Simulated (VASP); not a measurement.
The system is CuSn (Sorosite).

```xyz
4
Lattice="4.1900 0.0000 0.0000 -2.0950 3.6286 0.0000 0.0000 0.0000 5.0860" Properties=species:S:1:pos:R:3 pbc="T T T"
Sn    2.0950    1.2095    3.8145
Sn    0.0000    2.4191    1.2715
Cu    0.0000    0.0000    2.5430
Cu    0.0000    0.0000    0.0000
```

| Item | Value |
| --- | --- |
| Program | VASP 6.6.1 |
| Task | single point |
| Functional | PBEsol |
| Potentials or basis | VASP PAW PBE potentials, release 64 (Sn_d, Cu) |
| Cutoff | 520 eV |
| k mesh | 7 × 7 × 5 |
| Occupations | fermi-dirac, width 0.05 eV |
| Spin | no spin polarisation |

On this cell: pressure -4.2 GPa; largest force under 0.003 eV/Å; band gap on the k mesh none (metal or under the smearing width).

The same run follows on a disturbed copy (atoms moved at random, drawn with an rms of 0.05 Å):

```
Sn Cu
1.0
     4.19000    0.00000    0.00000
    -2.09500    3.62865    0.00000
     0.00000    0.00000    5.08600
Sn Cu
2 2
Direct
  0.66534 0.34137 0.74867
  0.33322 0.66154 0.24567
  0.99338 0.98970 0.50584
  0.02257 0.00414 0.99261
```

Question: What changes?

Answer: The energy (extrapolated to zero smearing) moves by +8.6 meV/atom; pressure -3.9 GPa; largest force 0.461 eV/Å; band gap on the k mesh none (metal or under the smearing width).

Forces on the atoms (eV/Å):
```
Sn   0.269 -0.165 -0.036
Sn   0.100  0.026  0.075
Cu  -0.047  0.168 -0.367
Cu  -0.322 -0.029  0.328
```

Stress tensor (GPa, compression positive):
```
-4.53  0.34 -0.04
 0.34 -3.75 -0.14
-0.04 -0.14 -3.43
```

Caveats: the PAW data sets were made with another functional, which shifts forces and pressure a little.

Run times: of two timed runs behind this (PBEsol single point; inputs of 4 atoms), the shorter took 49 s of wall time and the longer 4.1 min, on one MPI rank of Intel Xeon Platinum 8488C (Sapphire Rapids). Launch command: `mpirun -np 1 vasp_std > vasp.out`. The hosts were shared, so the times are rough.
